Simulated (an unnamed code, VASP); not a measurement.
# Cross-check of B27P26 (V_P) between VASP and the unnamed code

Wanted: the spread between two codes on one cell, functional and k mesh. Of the first pair: The structure shown is the start of the unnamed-code relaxation below; VASP solves that cell, so the two are compared at the walk's first step.

Program: the unnamed code. Level of theory: plane waves, with VASP 6.6.1 beside it; r2SCAN. Results are calculated unless marked as measured.

## (1) Set-up

The cell holds 53 atoms: 27 B and 26 P. Its edges and angles: a = 9.912 Å, b = 9.912 Å, c = 9.912 Å, α = 60.0°, β = 60.0°, γ = 60.0°. It derives from BP (BP (F-43m)). Nearest the centre at fractional (0.250, 0.583, 0.583): B18 at 2.01 Å, B9 at 2.01 Å, B17 at 2.04 Å, B15 at 2.06 Å, P50 at 3.26 Å, P29 at 3.27 Å, P37 at 3.28 Å, P39 at 3.28 Å. The cell carries charge −1.

## (2) the unnamed code: relaxation, r2SCAN

The unnamed code runs on its PAW soft_1 files.

The two programs are compared at the cell with which this relaxation starts, whose forces are those of its first step.

The input, input.yaml:

```yaml
crystal:
  lattice:
    - [0.0, 7.00869291, 7.00869291]
    - [7.00869291, 0.0, 7.00869291]
    - [7.00869291, 7.00869291, 0.0]
  atoms:
    - { symbol: B, position: [0.0, 0.0, 0.0] }
    - { symbol: P, position: [0.25, 0.25, 0.25] }
    - { symbol: B, position: [0.0, 0.0, 0.33333333] }
    - { symbol: P, position: [0.25, 0.25, 0.58333333] }
    - { symbol: B, position: [0.0, 0.0, 0.66666667] }
    - { symbol: P, position: [0.25, 0.25, 0.91666667] }
    - { symbol: B, position: [0.0, 0.33333333, 0.0] }
    - { symbol: P, position: [0.25, 0.58333333, 0.25] }
    - { symbol: B, position: [0.0, 0.33333333, 0.33333333] }
    - { symbol: B, position: [0.0, 0.33333333, 0.66666667] }
    - { symbol: P, position: [0.25, 0.58333333, 0.91666667] }
    - { symbol: B, position: [0.0, 0.66666667, 0.0] }
    - { symbol: P, position: [0.25, 0.91666667, 0.25] }
    - { symbol: B, position: [0.0, 0.66666667, 0.33333333] }
    - { symbol: P, position: [0.25, 0.91666667, 0.58333333] }
    - { symbol: B, position: [0.0, 0.66666667, 0.66666667] }
    - { symbol: P, position: [0.25, 0.91666667, 0.91666667] }
    - { symbol: B, position: [0.33333333, 0.0, 0.0] }
    - { symbol: P, position: [0.58333333, 0.25, 0.25] }
    - { symbol: B, position: [0.33333333, 0.0, 0.33333333] }
    - { symbol: P, position: [0.58333333, 0.25, 0.58333333] }
    - { symbol: B, position: [0.33333333, 0.0, 0.66666667] }
    - { symbol: P, position: [0.58333333, 0.25, 0.91666667] }
    - { symbol: B, position: [0.33333333, 0.33333333, 0.0] }
    - { symbol: P, position: [0.58333333, 0.58333333, 0.25] }
    - { symbol: B, position: [0.33333333, 0.33333333, 0.33333333] }
    - { symbol: P, position: [0.58333333, 0.58333333, 0.58333333] }
    - { symbol: B, position: [0.33333333, 0.33333333, 0.66666667] }
    - { symbol: P, position: [0.58333333, 0.58333333, 0.91666667] }
    - { symbol: B, position: [0.33333333, 0.66666667, 0.0] }
    - { symbol: P, position: [0.58333333, 0.91666667, 0.25] }
    - { symbol: B, position: [0.33333333, 0.66666667, 0.33333333] }
    - { symbol: P, position: [0.58333333, 0.91666667, 0.58333333] }
    - { symbol: B, position: [0.33333333, 0.66666667, 0.66666667] }
    - { symbol: P, position: [0.58333333, 0.91666667, 0.91666667] }
    - { symbol: B, position: [0.66666667, 0.0, 0.0] }
    - { symbol: P, position: [0.91666667, 0.25, 0.25] }
    - { symbol: B, position: [0.66666667, 0.0, 0.33333333] }
    - { symbol: P, position: [0.91666667, 0.25, 0.58333333] }
    - { symbol: B, position: [0.66666667, 0.0, 0.66666667] }
    - { symbol: P, position: [0.91666667, 0.25, 0.91666667] }
    - { symbol: B, position: [0.66666667, 0.33333333, 0.0] }
    - { symbol: P, position: [0.91666667, 0.58333333, 0.25] }
    - { symbol: B, position: [0.66666667, 0.33333333, 0.33333333] }
    - { symbol: P, position: [0.91666667, 0.58333333, 0.58333333] }
    - { symbol: B, position: [0.66666667, 0.33333333, 0.66666667] }
    - { symbol: P, position: [0.91666667, 0.58333333, 0.91666667] }
    - { symbol: B, position: [0.66666667, 0.66666667, 0.0] }
    - { symbol: P, position: [0.91666667, 0.91666667, 0.25] }
    - { symbol: B, position: [0.66666667, 0.66666667, 0.33333333] }
    - { symbol: P, position: [0.91666667, 0.91666667, 0.58333333] }
    - { symbol: B, position: [0.66666667, 0.66666667, 0.66666667] }
    - { symbol: P, position: [0.91666667, 0.91666667, 0.91666667] }
  host:
    repeats: [3, 3, 3]
    atoms:
      - { symbol: B, position: [0.0, 0.0, 0.0] }
      - { symbol: P, position: [0.75, 0.75, 0.75] }
total_charge: -1
basis:
  ecutwfc: 500
  xc_grid: 2
hamiltonian:
  xc: r2scan
  pseudopotentials: { kind: paw, paw: { folder: soft_1 } }
kpoints:
  mp_grid: { grid: [2, 2, 2], shift: [0.5, 0.5, 0.5] }
magnetization:
  spin_polarized: true
  initial_magnetization: 2
  spin_locking: { lock_magnetization: hard }
scf:
  occupations: { method: fixed }
  max_iter: 80
output:
  forces: true
  charged_corrections:
    epsilon: 9.31
    static_epsilon: 9.42
    defect_position: [0.25, 0.583333, 0.583333]
relax:
  f_tol: 0.02
  max_steps: 80
  random_displacement: { amplitude: 0.05, seed: 9831 }
checkpoint:
  write: "../qm1_M2.relax.run"
  compress: false
  write_wavefunctions: true
  write_every: 100000
```

On the command line:

```
> dft run input.yaml --threads 4 --pin off --max-ram 7536MiB --backend cpu --events-out ev --progress --plain --runs-dir out
```

Numbers of over 12 decimals in the logs are rounded to 6 here.

The program printed:

```text
Warning: This run holds its total moment fixed (magnetization.spin_locking.lock_magnetization: hard) and mixes its density by anderson or broyden (scf.mixing.algorithm, typed or taken by auto). Slabs with a fixed moment have converged under broyden above another state at the same moment, at the default mixing steps and at smaller ones, and under scf.lower_state_search: standard, light or off a state that such a mixer [...]
Engine: dft, aarch64-unknown-linux-gnu
Pseudopotentials: kind: paw
Pseudopotential: B, paw, valence charge 3, recommended cutoff 500 eV (meta_gga), soft_1/B.paw
Pseudopotential: P, paw, valence charge 5, recommended cutoff 500 eV (meta_gga), soft_1/P.paw
Functional definition: r2SCAN
  parameter k0 = 0.174
  parameter k1 = 0.065
  parameter a1 = 4.9479
  exchange = r2scan_x(k0 = k0, k1 = k1, a1 = a1)
  correlation = r2scan_c
Crystal: 53 atoms, lattice volume = 688.559 Å³
Basis set: ecut = 500 eV, 17477 PW (Γ), exchange–correlation on 150×150×150 points (8 copies of the dense FFT grid, shifted against one another)
Bands: 160, of which v1, the nominal top of the filled ones, is band 106 counted from 1 (105 counted from 0)
Symmetry: 1 space group operations
k-points: 4 of 8 (time reversal used)
Non-local potential: B, projectors of the file, l = 0: 2, l = 1: 2, l = 2: 1
Non-local potential: P, projectors of the file, l = 0: 2, l = 1: 2, l = 2: 1
PAW form: soft (Blöchl's): semilocal exchange-correlation on the pseudo side does not see the compensation charge
PAW frozen core: B, regenerated for the run's functional (the file was generated under x = pbe(κ = 0.804, μ = 0.219515), c = pbe(β = 0.066725))
PAW frozen core: P, regenerated for the run's functional (the file was generated under x = pbe(κ = 0.804, μ = 0.219515), c = pbe(β = 0.066725))
PAW one-centre angular grid: B, 302 points (default); XC on 223 of its mesh's 2233 points in the sphere
PAW one-centre angular grid: P, 302 points (default); XC on 160 Gauss nodes
Initial density: superposition of atomic densities (chi_scale 0.1, normalization cell)
Starting moments: Σ|m| = 2 μB on 53 of 53 sites
Initial wavefunctions: pseudopotential atomic-orbital guess
Functional: x = r2scan, c = r2scan; τ floored in thin density (d = 2e-4 eV/Å³)
SCF iter   1: F=—  HF=-23978.287986 eV  |F-HF|=—  |Δ(HF+E_count)|=         —  Δρ=3.62e-2 (↑3.62e-2 ↓3.59e-2)  dr2=3.69e1  dr2_τ=1.05e0  dr2_m=1.57e-1  M=2.000 μB ∫|m|=2.009 μB  β_m=1.20  ethr=3.10e-3  ⟨swp⟩=5.0  Hψ=4690  notcnv=0  defer=404
preconditioner: auto → Resta (q_TF=auto, 2.242 Å⁻¹)  ε∞=4.5  [insulator: Δε(μ)=0.061 eV  Ē_g=10.973 eV  n_scr=136 (ndim 8)  ℏωp=20.6 eV  f_vac=0.000  ε∞_Penn≈4.5]
spin=Collinear: Resta preconditioning applied to the charge; magnetization (m = ρ↑ − ρ↓) channel mixes plain (no charge-response kernel on spin).
SCF iter   2: F=—  HF=-23974.323369 eV  |F-HF|=—  |Δ(HF+E_count)|=    3.96e0  Δρ=2.50e-2 (↑2.50e-2 ↓2.49e-2)  dr2=1.68e1  dr2_τ=3.45e-2  dr2_m=1.02e-2  M=2.000 μB ∫|m|=2.194 μB  β_m=1.20  ethr=3.10e-3  ⟨swp⟩=2.5  Hψ=2017  notcnv=0  defer=411  κ⁻¹=1.0e0(r=1)
SCF iter   3: F=—  HF=-23972.296171 eV  |F-HF|=—  |Δ(HF+E_count)|=    2.03e0  Δρ=9.46e-3 (↑9.46e-3 ↓9.39e-3)  dr2=2.14e0  dr2_τ=8.82e-3  dr2_m=1.05e-2  M=2.000 μB ∫|m|=2.325 μB  β_m=1.20  ethr=3.10e-3  ⟨swp⟩=2.4  Hψ=1923  notcnv=0  defer=405  κ⁻¹=6.7e-2(r=2)
SCF iter   4: F=—  HF=-23972.338458 eV  |F-HF|=—  |Δ(HF+E_count)|=   4.23e-2  Δρ=4.57e-3 (↑4.57e-3 ↓4.48e-3)  dr2=5.86e-1  dr2_τ=1.60e-3  dr2_m=8.63e-4  M=2.000 μB ∫|m|=2.287 μB  β_m=1.20  ethr=1.01e-3  ⟨swp⟩=3.4  Hψ=1702  notcnv=0  defer=415  κ⁻¹=1.0e-2(r=3)
SCF iter   5: F=—  HF=-23972.317702 eV  |F-HF|=—  |Δ(HF+E_count)|=   2.08e-2  Δρ=1.91e-3 (↑1.91e-3 ↓1.11e-3)  dr2=7.15e-2  dr2_τ=5.51e-4  dr2_m=5.47e-3  M=2.000 μB ∫|m|=2.304 μB  β_m=1.20  ethr=2.76e-4  ⟨swp⟩=3.4  Hψ=1855  notcnv=0  defer=416  κ⁻¹=1.8e-3(r=4)
SCF iter   6: F=—  HF=-23972.333699 eV  |F-HF|=—  |Δ(HF+E_count)|=   1.60e-2  Δρ=1.74e-3 (↑1.74e-3 ↓8.78e-4)  dr2=5.52e-2  dr2_τ=3.94e-4  dr2_m=3.97e-3  M=2.000 μB ∫|m|=2.371 μB  β_m=1.20  ethr=3.37e-5  ⟨swp⟩=3.4  Hψ=1510  notcnv=0  defer=416  κ⁻¹=2.0e-4(r=5)
SCF iter   7: F=—  HF=-23972.361185 eV  |F-HF|=—  |Δ(HF+E_count)|=   2.75e-2  Δρ=8.54e-4 (↑8.54e-4 ↓7.12e-4)  dr2=8.70e-3  dr2_τ=1.47e-4  dr2_m=1.56e-3  M=2.000 μB ∫|m|=2.659 μB  β_m=1.20  ethr=2.60e-5  ⟨swp⟩=5.0  Hψ=1795  notcnv=0  defer=416  κ⁻¹=9.1e-5(r=6)
[...]
k-point 2 ↑: bands = [... 102 lower, 6.6830, 6.9220, 7.2618, 8.5938, 8.9110, 9.4606, 9.6527, 10.3522, ... 50 higher]
  k-point 3 ↓: bands = [... 102 lower, 6.7511, 6.9705, 7.8643, 9.4195, 9.7169, 10.0231, 10.2637, 10.4105, ... 50 higher]
--- Relaxed structure (6 steps of the walk, 6 accepted, 0 SCFs on fresh bases) ---
  F+E_penalty+E_count = -23974.23971934 eV   max|allowed force component| = 5.279e-3 eV/Å
  atoms:
    - { symbol: B, position: [0.000143431, -0.000177391, 0.000151739] }
    - { symbol: P, position: [0.250397, 0.249448, 0.250130] }
    - { symbol: B, position: [0.00078842, -0.00167917, 0.334180] }
    - { symbol: P, position: [0.250275, 0.251839, 0.583662] }
    - { symbol: B, position: [0.000742938, -0.00163822, 0.666989] }
    - { symbol: P, position: [0.250301, 0.251799, 0.914340] }
    - { symbol: B, position: [0.000357567, 0.333842, -0.000712249] }
    - { symbol: P, position: [0.251223, 0.584009, 0.250034] }
    - { symbol: B, position: [0.000170318, 0.333015, 0.333557] }
    - { symbol: B, position: [0.000339782, 0.333852, 0.666853] }
    - { symbol: P, position: [0.251296, 0.584174, 0.914847] }
    - { symbol: B, position: [0.00082007, 0.666370, -0.000963606] }
    - { symbol: P, position: [0.251039, 0.913876, 0.250849] }
    - { symbol: B, position: [0.000803483, 0.666407, 0.334196] }
    - { symbol: P, position: [0.250990, 0.913666, 0.584383] }
    - { symbol: B, position: [-0.028536, 0.675148, 0.676900] }
    - { symbol: P, position: [0.250069, 0.916342, 0.916850] }
    - { symbol: B, position: [0.332445, 0.0010892, 0.000837718] }
    - { symbol: P, position: [0.583316, 0.249825, 0.250331] }
    - { symbol: B, position: [0.333596, -0.00163897, 0.334135] }
    - { symbol: P, position: [0.580955, 0.251798, 0.583690] }
    - { symbol: B, position: [0.332534, 0.000860074, 0.665926] }
    - { symbol: P, position: [0.583307, 0.249826, 0.916704] }
    - { symbol: B, position: [0.333465, 0.333918, -0.000746194] }
    - { symbol: P, position: [0.581613, 0.583996, 0.250003] }
    - { symbol: B, position: [0.333463, 0.333854, 0.333728] }
    - { symbol: P, position: [0.581455, 0.584174, 0.584687] }
    - { symbol: B, position: [0.340818, 0.310955, 0.674202] }
    - { symbol: P, position: [0.583430, 0.583055, 0.916820] }
    - { symbol: B, position: [0.332045, 0.664699, 0.00178489] }
    - { symbol: P, position: [0.583274, 0.916150, 0.250353] }
    - { symbol: B, position: [0.343507, 0.675140, 0.304869] }
    - { symbol: P, position: [0.583455, 0.916345, 0.583458] }
    - { symbol: B, position: [0.343455, 0.675183, 0.676853] }
    - { symbol: P, position: [0.583448, 0.916330, 0.916844] }
    - { symbol: B, position: [0.666766, -0.000207748, 0.000156798] }
    - { symbol: P, position: [0.916807, 0.249411, 0.250201] }
    - { symbol: B, position: [0.666764, -0.000178658, 0.333532] }
    - { symbol: P, position: [0.916741, 0.249451, 0.583783] }
    - { symbol: B, position: [0.667444, 0.00109053, 0.665838] }
    - { symbol: P, position: [0.916944, 0.249826, 0.916706] }
    - { symbol: B, position: [0.666766, 0.333192, 0.000155779] }
    - { symbol: P, position: [0.916764, 0.583177, 0.250153] }
    - { symbol: B, position: [0.665898, 0.333842, 0.333745] }
    - { symbol: P, position: [0.916644, 0.584007, 0.584616] }
    - { symbol: B, position: [0.665865, 0.333918, 0.666858] }
    - { symbol: P, position: [0.916614, 0.583992, 0.915008] }
    - { symbol: B, position: [0.668417, 0.664611, 0.00180568] }
    - { symbol: P, position: [0.916981, 0.916148, 0.250369] }
    - { symbol: B, position: [0.665644, 0.666372, 0.334208] }
    - { symbol: P, position: [0.917455, 0.913876, 0.584432] }
    - { symbol: B, position: [0.668392, 0.664700, 0.665435] }
    - { symbol: P, position: [0.916963, 0.916146, 0.916668] }
```

Elapsed: 7.3 min, on 4 threads of Arm Neoverse V1, shared host; peak memory 3.8 GiB.

## (3) VASP: single point, r2SCAN, start cell, pair 1

The same cell, functional and mesh now go to VASP, with its own data sets.

Lines of VASP's logs that name or quote its potential files are left out.

The input, INCAR:

```
SYSTEM = B27P26
PREC = Accurate
ENCUT = 460
EDIFF = 1E-06
NELM = 200
ISMEAR = 0
SIGMA = 0.01
LREAL = Auto
ALGO = Normal
METAGGA = R2SCAN
LASPH = .TRUE.
NELECT = 212
NBANDS = 144
ISPIN = 2
MAGMOM = 0 0.01 0.01 0 0 0 0.01 0.01 0.29 0.01 0.01 0.01 0 0 -0.19 0.04 0.29 0.28 0 0 0.01 0 0 0 0.04 0.01 0.04 -0 0.01 0.01 0 0 -0.01 -0.01 -0 -0 0.01 -0 0 0 -0 -0 -0 -0 -0 -0 -0 -0 0 0 -0 -0.01 -0
LORBIT = 11
LWAVE = .FALSE.
LCHARG = .FALSE.
ISIF = 2
ISYM = 0
NUPDOWN = 2
GGA_COMPAT = .FALSE.
LMIXTAU = .TRUE.
KPAR = 4
```

The input, POSCAR:

```
B27P26
1.0
    0.0000000000      7.0086929125      7.0086929125
    7.0086929125      0.0000000000      7.0086929125
    7.0086929125      7.0086929125      0.0000000000
B P
27 26
Direct
    0.9971305634      0.0027942443      0.0042119123
    0.9986658711      0.9996079868      0.3293245301
    0.0059242858      0.9996714794      0.6639979177
    0.0031097810      0.3367658606      0.9987339294
    0.0023432329      0.3339067682      0.3363928238
    0.9962099210      0.3338052515      0.6722500984
    0.9960337826      0.6655517738      0.0057818199
    0.9998319230      0.6711231408      0.3278868155
    0.0014857977      0.6679938126      0.6698953084
    0.3393419472      0.9986761440      0.9966415278
    0.3342621127      0.9958256839      0.3312588423
    0.3379752159      0.9953011923      0.6647889354
    0.3357312168      0.3279963937      0.9989854028
    0.3364001718      0.3359801220      0.3334897861
    0.3336361757      0.3286687730      0.6719725859
    0.3328046369      0.6684961887      0.9945318620
    0.3384177377      0.6623677279      0.3311723069
    0.3332121309      0.6706445208      0.6610221846
    0.6674951462      0.9974438172      0.9962714160
    0.6657930456      0.0043754235      0.3351077054
    0.6613780284      0.0047690062      0.6670763805
    0.6659240972      0.3285008387      0.0003950095
    0.6697981433      0.3372726598      0.3292631777
    0.6647599714      0.3320562805      0.6637552191
    0.6648867425      0.6617703269      0.0024822032
    0.6628418534      0.6685379226      0.3303822880
    0.6688561703      0.6606052737      0.6676372554
    0.2473384869      0.2461559554      0.2552366786
    0.2547843118      0.2507042357      0.5830837577
    0.2448313860      0.2487963193      0.9209544605
    0.2441746302      0.5871410049      0.2505481438
    0.2554561203      0.5840170986      0.9145476311
    0.2489813752      0.9156125229      0.2462095317
    0.2484378359      0.9213273546      0.5850954738
    0.2466865108      0.9210397831      0.9129565355
    0.5826618531      0.2444825335      0.2524432190
    0.5834325389      0.2556380373      0.5816132267
    0.5863584054      0.2527605393      0.9167221449
    0.5790905738      0.5815452397      0.2506164875
    0.5873853444      0.5859576887      0.5783671150
    0.5829941547      0.5802546995      0.9225862912
    0.5855167363      0.9106415532      0.2530267800
    0.5822211147      0.9205135794      0.5859105330
    0.5782572515      0.9162844742      0.9216413931
    0.9153255935      0.2490714063      0.2559127675
    0.9165233918      0.2451907968      0.5885917747
    0.9182921238      0.2509608456      0.9200630675
    0.9142750410      0.5804274850      0.2492798617
    0.9159043748      0.5872505118      0.5856283834
    0.9221705931      0.5840872972      0.9130629034
    0.9201284862      0.9128111447      0.2467351647
    0.9165511430      0.9153504912      0.5791438647
    0.9126369324      0.9206910733      0.9197072950
```

The input, KPOINTS:

```
Points of the shifted mesh
8
Reciprocal
 0.2500000000  0.2500000000  0.2500000000 1
 0.2500000000  0.2500000000  0.7500000000 1
 0.2500000000  0.7500000000  0.2500000000 1
 0.2500000000  0.7500000000  0.7500000000 1
 0.7500000000  0.2500000000  0.2500000000 1
 0.7500000000  0.2500000000  0.7500000000 1
 0.7500000000  0.7500000000  0.2500000000 1
 0.7500000000  0.7500000000  0.7500000000 1
```

PAW data sets: B and P (PBE family, release 64).

On the command line:

```
> mpirun -np 8 vasp_std
```

The program printed:

```text
[banner, memory and clock lines left out]
running    8 mpi-ranks, on    1 nodes
[...]
|                                                                             |
|           W    W    AA    RRRRR   N    N  II  N    N   GGGG   !!!           |
|           W    W   A  A   R    R  NN   N  II  NN   N  G    G  !!!           |
|           W    W  A    A  R    R  N N  N  II  N N  N  G       !!!           |
|           W WW W  AAAAAA  RRRRR   N  N N  II  N  N N  G  GGG   !            |
|           WW  WW  A    A  R   R   N   NN  II  N   NN  G    G                |
|           W    W  A    A  R    R  N    N  II  N    N   GGGG   !!!           |
|                                                                             |
|     For optimal performance we recommend to set                             |
|       NCORE = 2 up to number-of-cores-per-socket                            |
|     NCORE specifies how many cores store one orbital (NPAR=cpu/NCORE).      |
|     This setting can greatly improve the performance of VASP for DFT.       |
[...]
DAV:   5    -0.487213407763E+03   -0.48464E-01   -0.48334E-01  5760   0.139E+00BRMIX: very serious problems
 the old and the new charge density differ
 old charge density:   211.00000 new  212.00000
BRMIX: very serious problems
 the old and the new charge density differ
 old charge density:   211.00000 new  212.00000
BRMIX: very serious problems
 the old and the new charge density differ
 old charge density:   211.00000 new  212.00000
BRMIX: very serious problems
 the old and the new charge density differ
 old charge density:   211.00000 new  212.00000
    0.359E+01
DAV:   6    -0.461880223537E+03    0.25333E+02   -0.22658E+01  5264   0.995E+00    0.219E+01
DAV:   7    -0.434165287735E+03    0.27715E+02   -0.60970E+00  5592   0.601E+00    0.489E+00
DAV:   8    -0.439806739797E+03   -0.56415E+01   -0.87445E+00  4976   0.729E+00    0.203E+00
DAV:   9    -0.440822352322E+03   -0.10156E+01   -0.87272E-01  5400   0.274E+00    0.104E+00
[...]
DAV:  21    -0.440860859808E+03   -0.10347E-05   -0.41366E-06  3752   0.270E-03    0.156E-03
DAV:  22    -0.440860859882E+03   -0.74680E-07   -0.14520E-05  5160   0.448E-03    0.124E-03
DAV:  23    -0.440860859895E+03   -0.12482E-07   -0.52822E-07  3024   0.150E-03
   1 F= -.44086086E+03 E0= -.44086086E+03  d E =-.305608E-08  mag=     2.0000
```

Hardware: 8 MPI ranks of Intel Xeon 6975P-C (Granite Rapids), shared host.

From OUTCAR (step 3):

```text
  FREE ENERGIE OF THE ION-ELECTRON SYSTEM (eV)
  ---------------------------------------------------
  free  energy   TOTEN  =      -440.8608598947 eV

  energy  without entropy=     -440.8608598916  energy(sigma->0) =     -440.86085989

 magnetization (x)
# of ion       s       p       d       tot
------------------------------------------
    1        0.001   0.003   0.000   0.003
    2        0.001   0.003   0.000   0.004
    3        0.001   0.004   0.000   0.005
    4        0.001   0.002   0.000   0.002
    5        0.000   0.001   0.000   0.001
    6        0.000   0.001   0.000   0.001
    7        0.001   0.003   0.000   0.004
    8        0.001   0.002   0.000   0.002
    9        0.065   0.172   0.000   0.237
   10        0.005   0.006   0.000   0.011
   11        0.001   0.004   0.000   0.005
   12        0.006   0.012   0.000   0.017
   13        0.000   0.002   0.000   0.002
[...]
--------------------------------------------------
tot          0.300   0.677   0.000   0.977

[... 1 further part left out ...]
```

The run ends at a pressure of -10.77 GPa, with forces up to 2.0 eV/Å.

(Continued in part 2 of 2.)

[Lines on the potential files, build, host, timing and source positions are cut from VASP's logs without a mark.]

[Logs are printed without paths, hosts, clocks, repeated set-up lines and the standing remarks that a program may print on its own settings, such as how far it seeks lower states.]

[Hosts, paths, dates, database ids (printed as entryN), source tags and the programs' standing remarks are cut or masked in the printed files.]

[VASP runs that did not converge can be left out without a line of their own.]
